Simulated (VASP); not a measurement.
# What spin-orbit coupling changes in AgO, part 2 of 3

What does spin-orbit coupling change in AgO, and what does it cost? All runs use r2SCAN. Left out of this account: 1 further run (fields: a reference on another mesh). The start is a cell from a database of measured crystal structures.

VASP 6.6.1, plane waves and PAW; the level of theory is named at each step.

So far. Step 2 (Band structure (r2SCAN)): There is no gap at this level.

## (3) Band structure (r2SCAN + SOC)

This step: r2SCAN, spin-orbit coupling; plane waves and PAW (Ag, O) (VASP 6.6.1).

The mesh alone shows little of the dispersion and can miss band extrema, so KPOINTS_OPT adds a path through the symmetry points after the self-consistent cycle. Spin-orbit coupling needs spinors and the noncollinear program, where each band holds one electron.

Contents of INCAR:

```
SYSTEM = AgO
PREC = Accurate
ENCUT = 520
EDIFF = 1E-06
NELM = 100
ISMEAR = -1
SIGMA = 0.05
LREAL = .FALSE.
ALGO = Normal
METAGGA = R2SCAN
LASPH = .TRUE.
LNONCOLLINEAR = .TRUE.
MAGMOM = 0 0 0 0 0 0 0 0 0 0 0 0
NBANDS = 46
GGA_COMPAT = .FALSE.
LSORBIT = .TRUE.
LMAXMIX = 4
LORBIT = 11
LWAVE = .FALSE.
LCHARG = .FALSE.
KPAR = 4
```

Contents of POSCAR:

```
AgO
1.0
    2.9260000000     -1.7390000000      0.0000000000
    2.9260000000      1.7390000000      0.0000000000
   -1.6523783683      0.0000000000      5.2406746444
Ag O
2 2
Direct
    0.0000000000      0.5000000000      0.0000000000
    0.5000000000      0.0000000000      0.5000000000
    0.9160000000      0.0840000000      0.2500000000
    0.0840000000      0.9160000000      0.7500000000
```

Contents of KPOINTS:

```
Automatic mesh
0
Gamma
9 9 5
0 0 0
```

Contents of KPOINTS_OPT:

```
Line mode
16
Line-mode
Reciprocal
  0.00000000   0.00000000   0.00000000 GAMMA
  0.50000000   0.50000000  -1.00000000 Y

  0.50000000   0.50000000  -1.00000000 Y
  0.40262529   0.40262529  -1.16264899 F

  0.40262529   0.40262529  -1.16264899 F
  0.50000000   0.50000000  -0.50000000 L

  0.50000000   0.50000000  -0.50000000 L
  0.68400580   0.31599420  -0.50000000 I

  0.31599420  -0.31599420   0.50000000 I1
  0.00000000   0.00000000   0.50000000 Z

  0.00000000   0.00000000   0.50000000 Z
  0.59737471   0.59737471   0.16264899 F1

  0.50000000   0.50000000  -1.00000000 Y
  0.60498696   0.39501304  -1.00000000 X1

  0.39501304  -0.39501304   0.00000000 X
  0.00000000   0.00000000   0.00000000 GAMMA

  0.00000000   0.00000000   0.00000000 GAMMA
  0.50000000   0.00000000  -0.50000000 N

  0.50000000   0.00000000   0.00000000 M
  0.00000000   0.00000000   0.00000000 GAMMA
```

The projector-augmented-wave data sets are Ag and O (PBE family, release 64).

Launch:

```
$ mpirun -np 4 vasp_ncl
```

The program printed:

```text
[banner, memory and clock lines left out]
running    4 mpi-ranks, on    1 nodes
 distrk:  each k-point on    1 cores,    4 groups
 distr:  one band on    1 cores,    1 groups

 POSCAR found type information on POSCAR AgO
 POSCAR found :  2 types and       4 ions
 [... a notice as in an earlier step ...]

 LDA part: xc-table for (None), standard interpolation
 POSCAR, INCAR and KPOINTS ok, starting setup
 FFT: planning ... GRIDC
 FFT: planning ... GRID_SOFT
 FFT: planning ... GRID
 WAVECAR not read
 entering main loop
       N       E                     dE             d eps       ncg     rms          rms(c)
DAV:   1     0.219893102281E+03    0.21989E+03   -0.18366E+04 10580   0.151E+03
DAV:   2    -0.524468591158E+02   -0.27234E+03   -0.25816E+03 11524   0.370E+02
DAV:   3    -0.701931098967E+02   -0.17746E+02   -0.17411E+02 12028   0.977E+01
DAV:   4    -0.703709515946E+02   -0.17784E+00   -0.17764E+00 11414   0.104E+01
DAV:   5    -0.703721438127E+02   -0.11922E-02   -0.11922E-02 11692   0.810E-01    0.193E+01
DAV:   6    -0.556121021152E+02    0.14760E+02   -0.25475E+01 11112   0.618E+01    0.184E+01
DAV:   7    -0.551290726838E+02    0.48303E+00   -0.32791E+00 10898   0.214E+01    0.976E+00
DAV:   8    -0.551450720777E+02   -0.15999E-01   -0.86769E-01 11474   0.119E+01    0.241E+00
DAV:   9    -0.550881288078E+02    0.56943E-01   -0.13433E-01 11518   0.516E+00    0.744E-01
DAV:  10    -0.550863843590E+02    0.17444E-02   -0.39265E-02 11024   0.164E+00    0.331E-01
DAV:  11    -0.550864653221E+02   -0.80963E-04   -0.15041E-03 11848   0.305E-01    0.175E-01
DAV:  12    -0.550864009076E+02    0.64414E-04   -0.66784E-04 10992   0.216E-01    0.462E-02
DAV:  13    -0.550863938125E+02    0.70952E-05   -0.51481E-05 11110   0.681E-02    0.277E-02
DAV:  14    -0.550863854432E+02    0.83692E-05   -0.84390E-06 11430   0.236E-02    0.129E-02
DAV:  15    -0.550863825231E+02    0.29201E-05   -0.91660E-06 10996   0.268E-02    0.224E-03
DAV:  16    -0.550863823459E+02    0.17721E-06   -0.40722E-07  5716   0.596E-03
   1 F= -.55086382E+02 E0= -.55078925E+02  d E =-.149140E-01  mag=    -0.0000    -0.0000     0.0000
 Start KPOINTS_OPT (optional k-point list driver)
k-point batch [1-115\160]
       N       E                     dE             ncg
DAV:   1     0.307487668045E+05   -0.86459E+05    10580
DAV:   2     0.602489966384E+03   -0.30146E+05    11558
DAV:   3    -0.110996546429E+04   -0.17125E+04    11920
DAV:   4    -0.112704451899E+04   -0.17079E+02    11222
DAV:   5    -0.112721007953E+04   -0.16556E+00    11828
DAV:   6    -0.112721413881E+04   -0.40593E-02    11440
DAV:   7    -0.112721426900E+04   -0.13019E-03    11830
DAV:   8    -0.112721427290E+04   -0.38975E-05     7612
DAV:   9    -0.112721427341E+04   -0.50595E-06     6914
k-point batch [116-160\160]
       N       E                     dE             ncg
DAV:   1     0.854048238832E+05   -0.11577E+05     4140
DAV:   2     0.734775031978E+05   -0.11927E+05     4582
DAV:   3     0.728023771310E+05   -0.67513E+03     4638
DAV:   4     0.727961964987E+05   -0.61806E+01     4490
DAV:   5     0.727961319307E+05   -0.64568E-01     4626
DAV:   6     0.727961302904E+05   -0.16403E-02     4442
DAV:   7     0.727961302369E+05   -0.53502E-04     4614
DAV:   8     0.727961302353E+05   -0.16117E-05     2948
DAV:   9     0.727961302350E+05   -0.20783E-06     2660
```

Elapsed: 12 min, on 4 MPI ranks of Intel Xeon 6975P-C (Granite Rapids), shared host; peak memory 3.3 GiB; 47 min of CPU time.

OUTCAR, selected parts (step 3):

```text
 Found    115 irreducible k-points:

   k-points           NKPTS =    115   k-points in BZ     NKDIM =    115   number of bands    NBANDS=     46

   NELECT =      34.0000    total number of electrons

 E-fermi :   5.1790

 k-point     1 :       0.0000    0.0000    0.0000
  band No.  band energies     occupation
    ...
     30       3.2902      1.00000
     31       3.7120      1.00000
     32       3.7120      1.00000
     33       4.9966      0.97461
     34       4.9966      0.97461
     35       6.2128      0.00000
     36       6.2128      0.00000
     37       7.1463      0.00000
     38       7.1463      0.00000
     39      10.7863      0.00000
    ...

 k-point     2 :       0.1111    0.0000   -0.0000
  band No.  band energies     occupation
    ...
     30       3.2133      1.00000
     31       3.8294      1.00000
     32       3.8294      1.00000
     33       4.9845      0.97998
     34       4.9845      0.97998
     35       6.1104      0.00000
     36       6.1104      0.00000
     37       7.4625      0.00000
     38       7.4625      0.00000
     39      11.2842      0.00000
    ...

  Total       -2.2615933      0.9493309      1.2718219      0.0000000      0.0000000      2.3306404
  in kB      -67.9413231     28.5191849     38.2072504      0.0000000      0.0000000     70.0155894
  external PRESSURE =      -0.4049626 kB  Pullay stress =       0.0000000 kB

 POSITION                                       TOTAL-FORCE (eV/Angst)
 -----------------------------------------------------------------------------------
      1.46300      0.86950      0.00000         0.000000      0.000000      0.000000
      0.63681     -0.86950      2.62034         0.000000      0.000000      0.000000
      2.51291     -1.44685      1.31017        -0.000000      0.703770      0.000000
      1.68672      1.44685      3.93051         0.000000     -0.703770      0.000000
 -----------------------------------------------------------------------------------
    total drift:                               -0.000000      0.000000      0.000000

  FREE ENERGIE OF THE ION-ELECTRON SYSTEM (eV)
  ---------------------------------------------------
  free  energy   TOTEN  =       -55.0863823459 eV

  energy  without entropy=      -55.0714683179  energy(sigma->0) =      -55.07892533

 Spin-Orbit-Coupling matrix elements
 Ion:    1  E_soc:     -0.0640609
 Ion:    2  E_soc:     -0.0640609
 Ion:    3  E_soc:      0.0004204
 Ion:    4  E_soc:      0.0004204

 total charge
# of ion       s       p       d       tot
------------------------------------------
    1        0.368   0.306   9.103   9.776
    2        0.368   0.306   9.103   9.776
    3        1.590   3.319   0.000   4.909
    4        1.590   3.319   0.000   4.909
--------------------------------------------------
tot          3.916   7.249  18.205  29.370

 magnetization (x)
# of ion       s       p       d       tot
------------------------------------------
    1        0.000  -0.000  -0.000  -0.000
    2       -0.000   0.000   0.000   0.000
    3        0.000   0.000   0.000   0.000
    4        0.000   0.000   0.000   0.000
--------------------------------------------------
tot         -0.000  -0.000   0.000  -0.000

 magnetization (y)
# of ion       s       p       d       tot
------------------------------------------
    1       -0.000  -0.000  -0.000  -0.000
    2       -0.000  -0.000  -0.000  -0.000
    3       -0.000   0.000   0.000   0.000
    4       -0.000   0.000   0.000   0.000
--------------------------------------------------
tot         -0.000   0.000  -0.000  -0.000

 magnetization (z)
# of ion       s       p       d       tot
------------------------------------------
    1        0.000   0.000   0.000   0.000
    2       -0.000  -0.000  -0.000  -0.000
    3        0.000   0.000   0.000   0.000
    4        0.000   0.000   0.000   0.000
--------------------------------------------------
tot          0.000   0.000   0.000   0.000

[... 8 parts as in an earlier step ...]

[... 5 further parts left out ...]
```

This step gave:

```yaml
scf_cycles: 16
bands: 46
free_energy_toten: -55.0864 eV
energy_at_zero_smearing: -55.0789 eV
fermi_energy: 5.179 eV
pressure: -0.04050 GPa
```

On-site spin-orbit energy by atom:

```tsv
atom	on-site spin-orbit energy (eV)
Ag1	-0.0641
Ag2	-0.0641
O3	0.0004
O4	0.0004
```

Electronic bands along the path, in eV, zero at the Fermi level; # counts the bands kept:

```tsv
point	#25	#26	#27	#28	#29	#30	#31	#32
Γ	-1.89	-1.89	-1.47	-1.47	-0.18	-0.18	1.03	1.03
0.47 of the way	-2.13	-2.13	-1.49	-1.49	-1.05	-1.05	0.58	0.58
Y	-2.62	-2.62	-1.84	-1.84	-0.13	-0.13	0.66	0.66
0.53 of the way	-2.26	-2.26	-1.93	-1.93	-0.27	-0.27	0.61	0.61
F	-1.85	-1.85	-1.75	-1.75	-0.58	-0.58	0.51	0.51
0.53 of the way	-2.38	-2.38	-1.87	-1.87	-0.11	-0.11	0.29	0.29
L	-1.50	-1.50	-1.50	-1.50	-0.49	-0.49	-0.49	-0.49
0.53 of the way	-1.73	-1.73	-1.71	-1.71	-0.40	-0.40	-0.34	-0.34
I	-1.65	-1.65	-1.63	-1.63	-0.48	-0.48	-0.36	-0.36
jump to I1	-1.65	-1.65	-1.63	-1.63	-0.48	-0.48	-0.36	-0.36
0.53 of the way	-1.59	-1.59	-1.57	-1.57	-0.19	-0.19	-0.16	-0.16
Z	-1.62	-1.62	-1.62	-1.62	0.28	0.28	0.28	0.28
0.47 of the way	-1.98	-1.98	-1.67	-1.67	-0.86	-0.86	0.35	0.35
F1	-1.85	-1.85	-1.75	-1.75	-0.58	-0.58	0.51	0.51
jump to Y	-2.62	-2.62	-1.84	-1.84	-0.13	-0.13	0.66	0.66
0.53 of the way	-2.25	-2.25	-1.79	-1.79	-0.43	-0.43	0.65	0.65
X1	-1.93	-1.93	-1.68	-1.68	-0.96	-0.96	0.66	0.66
jump to X	-1.93	-1.93	-1.68	-1.68	-0.96	-0.96	0.66	0.66
0.53 of the way	-1.92	-1.92	-1.17	-1.17	-0.83	-0.83	1.04	1.04
Γ	-1.89	-1.89	-1.47	-1.47	-0.18	-0.18	1.03	1.03
0.53 of the way	-2.05	-2.05	-1.24	-1.24	-0.12	-0.12	0.49	0.49
N	-2.69	-2.69	-1.78	-1.78	0.14	0.14	0.74	0.74
jump to M	-1.58	-1.58	-1.49	-1.49	-0.21	-0.21	0.23	0.23
0.47 of the way	-1.92	-1.92	-1.45	-1.45	-0.33	-0.33	0.67	0.67
Γ	-1.89	-1.89	-1.47	-1.47	-0.18	-0.18	1.03	1.03
```

Of the projections kept (Ag, O), the largest for each band there; the rest of the weight can lie on other orbitals:

```tsv
point	#25	#26	#27	#28	#29	#30	#31	#32
Γ	O 0.98	O 0.98	Ag 0.81	Ag 0.81	O 0.51	O 0.51	Ag 0.50	Ag 0.50
Y	Ag 0.92	Ag 0.92	Ag 0.85	Ag 0.85	Ag 0.58	Ag 0.58	O 0.58	O 0.58
F	Ag 0.54	Ag 0.54	Ag 0.63	Ag 0.63	Ag 0.59	Ag 0.59	O 0.56	O 0.56
L	Ag 0.51	Ag 0.51	Ag 0.51	Ag 0.51	Ag 0.60	Ag 0.60	Ag 0.60	Ag 0.60
I	Ag 0.63	Ag 0.63	Ag 0.63	Ag 0.63	Ag 0.63	Ag 0.63	Ag 0.63	Ag 0.63
I1	Ag 0.63	Ag 0.63	Ag 0.63	Ag 0.63	Ag 0.63	Ag 0.63	Ag 0.63	Ag 0.63
```

Force by atom:

```tsv
atom	x (eV/Å)	y (eV/Å)	z (eV/Å)	size
Ag1	0.000	0.000	0.000	0.000
Ag2	0.000	0.000	0.000	0.000
O3	0.000	0.704	0.000	0.704
O4	0.000	-0.704	0.000	0.704
```

There is no gap at this level. Without the coupling there was no gap either. The run took 5.3 times the core time, with 46 spinor bands against 31.

Of the bands kept, 4 cross the Fermi level on this path (spinor bands, one electron each).

## (4) Density of states (r2SCAN)

This step: r2SCAN; plane waves and PAW (Ag, O) (VASP 6.6.1).

Here the states are counted by energy and projected on the atoms.

Contents of INCAR:

```
SYSTEM = AgO
PREC = Accurate
ENCUT = 520
EDIFF = 1E-06
NELM = 100
ISMEAR = -5
SIGMA = 0.05
LREAL = .FALSE.
ALGO = Normal
METAGGA = R2SCAN
LASPH = .TRUE.
NBANDS = 31
LORBIT = 11
LWAVE = .FALSE.
LCHARG = .FALSE.
KPAR = 4
NEDOS = 2001
```

POSCAR is that of step 3.

KPOINTS is that of step 3.

Launch:

```
$ mpirun -np 4 vasp_std
```

The program printed:

```text
[... set-up lines as in an earlier step ...]
 entering main loop
       N       E                     dE             d eps       ncg     rms          rms(c)
DAV:   1     0.190458129574E+03    0.19046E+03   -0.17846E+04  7130   0.112E+03
DAV:   2    -0.587701804490E+02   -0.24923E+03   -0.23003E+03  7998   0.289E+02
DAV:   3    -0.701936796630E+02   -0.11423E+02   -0.11277E+02  8496   0.652E+01
DAV:   4    -0.702543878097E+02   -0.60708E-01   -0.60700E-01  7991   0.484E+00
DAV:   5    -0.702549185753E+02   -0.53077E-03   -0.53075E-03  8607   0.471E-01    0.185E+01
DAV:   6    -0.556300513030E+02    0.14625E+02   -0.15240E+01  7956   0.454E+01    0.184E+01
DAV:   7    -0.550697041888E+02    0.56035E+00   -0.22357E+00  7641   0.146E+01    0.964E+00
DAV:   8    -0.550433532892E+02    0.26351E-01   -0.46099E-01  8173   0.758E+00    0.162E+00
DAV:   9    -0.550134867178E+02    0.29867E-01   -0.69131E-02  8362   0.336E+00    0.480E-01
DAV:  10    -0.550139932238E+02   -0.50651E-03   -0.95407E-03  8243   0.620E-01    0.303E-01
DAV:  11    -0.550140265294E+02   -0.33306E-04   -0.75138E-04  8047   0.263E-01    0.193E-01
DAV:  12    -0.550139587976E+02    0.67732E-04   -0.16619E-04  8033   0.159E-01    0.286E-02
DAV:  13    -0.550139623686E+02   -0.35710E-05   -0.88540E-05  8481   0.593E-02    0.193E-02
DAV:  14    -0.550139634835E+02   -0.11149E-05   -0.20952E-06  7346   0.101E-02    0.490E-03
DAV:  15    -0.550139608747E+02    0.26088E-05   -0.36021E-07  4531   0.604E-03    0.169E-03
DAV:  16    -0.550139603427E+02    0.53205E-06   -0.99447E-08  4237   0.208E-03
   1 F= -.55013960E+02 E0= -.55013960E+02  d E =0.000000E+00
 -----------------------------------------------------------------------------
|                                                                             |
|           W    W    AA    RRRRR   N    N  II  N    N   GGGG   !!!           |
|           W    W   A  A   R    R  NN   N  II  NN   N  G    G  !!!           |
|           W    W  A    A  R    R  N N  N  II  N N  N  G       !!!           |
|           W WW W  AAAAAA  RRRRR   N  N N  II  N  N N  G  GGG   !            |
|           WW  WW  A    A  R   R   N   NN  II  N   NN  G    G                |
|           W    W  A    A  R    R  N    N  II  N    N   GGGG   !!!           |
|                                                                             |
|     Tetrahedron method does not include variations of the Fermi             |
|     occupations, so forces and stress will be inaccurate. We suggest        |
|     using a different smearing scheme ISMEAR = 1 or 2 for metals in         |
|     relaxations.                                                            |
|                                                                             |
 -----------------------------------------------------------------------------
```

Elapsed: 84 s, on 4 MPI ranks; peak memory 1.1 GiB.

Parts of OUTCAR (step 4):

```text
 Found    115 irreducible k-points:

   NELECT =      34.0000    total number of electrons

 E-fermi :   5.1663

 k-point     1 :       0.0000    0.0000    0.0000
  band No.  band energies     occupation
    ...
     13       2.2006      2.00000
     14       2.5215      2.00000
     15       3.2863      2.00000
     16       3.6990      2.00000
     17       4.9930      1.88415
     18       6.2023      0.00000
     19       7.1388      0.00000
     20      10.7956      0.00000
     21      13.9898      0.00000
     22      18.4923      0.00000
    ...

 k-point     2 :       0.1111    0.0000   -0.0000
  band No.  band energies     occupation
    ...
     13       2.3662      2.00000
     14       2.7102      2.00000
     15       3.2050      2.00000
     16       3.8192      2.00000
     17       4.9793      2.01418
     18       6.0989      0.00000
     19       7.4574      0.00000
     20      11.2931      0.00000
     21      13.8220      0.00000
     22      17.2314      0.00000
    ...

  Total       -2.3196878      0.9144416      1.3407496      0.0000000      0.0000000      2.3002721
  in kB      -69.6865598     27.4710630     40.2779323      0.0000000      0.0000000     69.1032862
  external PRESSURE =      -0.6458548 kB  Pullay stress =       0.0000000 kB

 POSITION                                       TOTAL-FORCE (eV/Angst)
 -----------------------------------------------------------------------------------
      1.46300      0.86950      0.00000         0.000000      0.000000     -0.000000
      0.63681     -0.86950      2.62034         0.000000     -0.000000     -0.000000
      2.51291     -1.44685      1.31017        -0.000000      0.706426      0.000000
      1.68672      1.44685      3.93051         0.000000     -0.706426     -0.000000
 -----------------------------------------------------------------------------------
    total drift:                               -0.000000      0.000000      0.000000

  FREE ENERGIE OF THE ION-ELECTRON SYSTEM (eV)
  ---------------------------------------------------
  free  energy   TOTEN  =       -55.0139603427 eV

  energy  without entropy=      -55.0139603427  energy(sigma->0) =      -55.01396034

 total charge
# of ion       s       p       d       tot
------------------------------------------
    1        0.368   0.305   9.104   9.777
    2        0.368   0.305   9.104   9.777
    3        1.590   3.319   0.000   4.909
    4        1.590   3.319   0.000   4.909
--------------------------------------------------
tot          3.917   7.247  18.208  29.371

[... 9 parts as in an earlier step ...]

[... 5 further parts left out ...]
```

With tetrahedra the forces and stress of a metal are not exact derivatives of the energy.

This step gave:

```
bands                  : 31
free energy (TOTEN)    : -55.0140 eV
Fermi energy           : 5.166 eV
pressure               : -0.06459 GPa
DOS at the Fermi level : 1.575 states/eV/cell
```

The density of states has structure finer than the step of the table below, so its rows give means over 1 eV, whole bins alone (the curve runs from -12.0 to 7.96 eV). Peaks (eV: height): total -5.9: 7.73, -3.1: 13.6, -2.0: 7.69, -1.5: 6.60; Ag d -5.9: 3.59, -4.2: 3.24, -3.1: 12.7, -2.0: 3.48; O p -5.9: 2.21, -2.0: 2.67, -1.5: 2.40, 0.5: 1.95; Ag s -6.3: 0.22, -2.5: 0.196, -2.0: 0.263, 7.4: 0.460; Ag p -5.0: 0.220, -2.0: 0.197, -1.5: 0.171, 5.7: 0.207.

States under -12.0 eV and over 8.0 eV are left out. Table of density of states by energy, zero at the Fermi level; means over each step; values in states/eV/cell:

```tsv
energy (eV)	total	Ag d	O p	Ag s	Ag p
-8	0	0	0	0	0
-7	0.784	0.338	0.256	0.0475	0.00557
-6	5.06	2.33	1.49	0.148	0.0766
-5	4.12	2.04	1.06	0.0545	0.135
-4	5.02	3.92	0.509	0.0234	0.0508
-3	6.77	5.68	0.531	0.0548	0.0594
-2	5.69	2.72	1.87	0.191	0.151
-1	1.67	0.742	0.562	0.0936	0.0334
0	2.16	0.883	0.868	0.0882	0.0298
1	0.815	0.341	0.356	0.0218	0.00696
2	0.0334	0.00742	0.00477	0.00666	4.7e-4
3	0.187	0.0295	0.0343	0.0378	0.00628
4	0.378	0.0422	0.0829	0.0714	0.0232
5	0.787	0.0586	0.160	0.119	0.0962
6	1.17	0.0675	0.220	0.151	0.190
7	1.37	0.0899	0.251	0.269	0.182
```

Force by atom:

```tsv
atom	x (eV/Å)	y (eV/Å)	z (eV/Å)	size
Ag1	0.000	0.000	0.000	0.000
Ag2	0.000	0.000	0.000	0.000
O3	0.000	0.706	0.000	0.706
O4	0.000	-0.706	0.000	0.706
```

Of the states within 0.3 eV of the Fermi level, the largest shares in the PAW spheres are Ag d 41 % and O p 40 %. The rest lies in smaller channels or between the spheres.

(Continued in part 3 of 3.)

[Lines on the potential files, build, host, timing and source positions are cut from VASP's logs without a mark.]

[Logs are printed without paths, hosts, clocks, repeated set-up lines and the standing remarks that a program may print on its own settings, such as how far it seeks lower states.]

[Hosts, paths, dates, database ids (printed as entryN), source tags and the programs' standing remarks are cut or masked in the printed files.]

[A measured line is paired with the nearest computed mode of its activity, which favours agreement.]

[In band tables of VASP the shares of atoms and orbitals are scaled to a sum of 1 inside the atoms' spheres.]
